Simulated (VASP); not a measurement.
Write the native input for VASP 6.6.1 that does the following.

```yaml
Task: single point
Functional: PBE
Dispersion: D3(BJ)
Potentials_or_basis: VASP PAW PBE potentials, release 64 (Si)
Cutoff: 520 eV
k_mesh: 26 × 26 × 26
Occupations: gaussian, width 0.15 eV
Spin: no spin polarisation
Dipole_correction: no
Further_INCAR_settings: ALGO = Normal; EDIFF = 1e-06; NBANDS = 8
```

The structure of Si lies in POSCAR:

```
Si
1.0
   -1.4906776059      1.4906776059      1.5726956183
    1.4906776059     -1.4906776059      1.5726956183
    1.4906776059      1.4906776059     -1.5726956183
Si
1
Direct
    0.0000000000      0.0000000000      0.0000000000
```

This cell differs from its parent crystal: ratio of the length along z to the lengths across it x 1.3, volume and fractional coordinates fixed.

One way to write it, as run:

INCAR

```
SYSTEM = Si
PREC     = Accurate       ! precision mode
ENCUT    = 520            ! plane-wave cutoff, eV
EDIFF    = 1E-6           ! SCF threshold, eV
ISMEAR   = 0              ! smearing method
SIGMA    = 0.15           ! smearing width, eV
LREAL    = .FALSE.        ! projectors in reciprocal space
LASPH    = .TRUE.         ! aspherical terms in the spheres
NELM     = 60             ! most SCF steps
ALGO     = Normal         ! electronic algorithm
ISIF     = 2              ! what is computed and relaxed
LWAVE    = .FALSE.        ! write WAVECAR
LCHARG   = .TRUE.         ! write CHGCAR
GGA      = PE             ! functional
IVDW     = 12             ! dispersion correction
LELF     = .TRUE.         ! ELF
LVHAR    = .TRUE.       
NBANDS   = 8              ! bands
```

KPOINTS

```
regular mesh
0
G
  26 26 26
  0 0 0
```

Potentials or basis: VASP PAW PBE potentials, release 64 (Si).

The run is started by

```sh
$ cat potpaw_PBE.64/Si/POTCAR > POTCAR
$ mpirun -np 1 vasp_std > vasp.out
```

Results of the run:

| Property | Result |
| --- | --- |
| Pressure | -0.8 GPa |
| Band gap on the k mesh | zero (band 2 reaches 22.25 eV, above the bottom of band 3 at 6.45 eV) |
| Dispersion energy per atom | -0.443 eV |

Caveat: pairwise dispersion overbinds metals, which lowers pressure and volume.

It took 2.2 min on 1 thread of Intel Xeon 8259CL, on a shared host, peak memory 0.23 GiB.
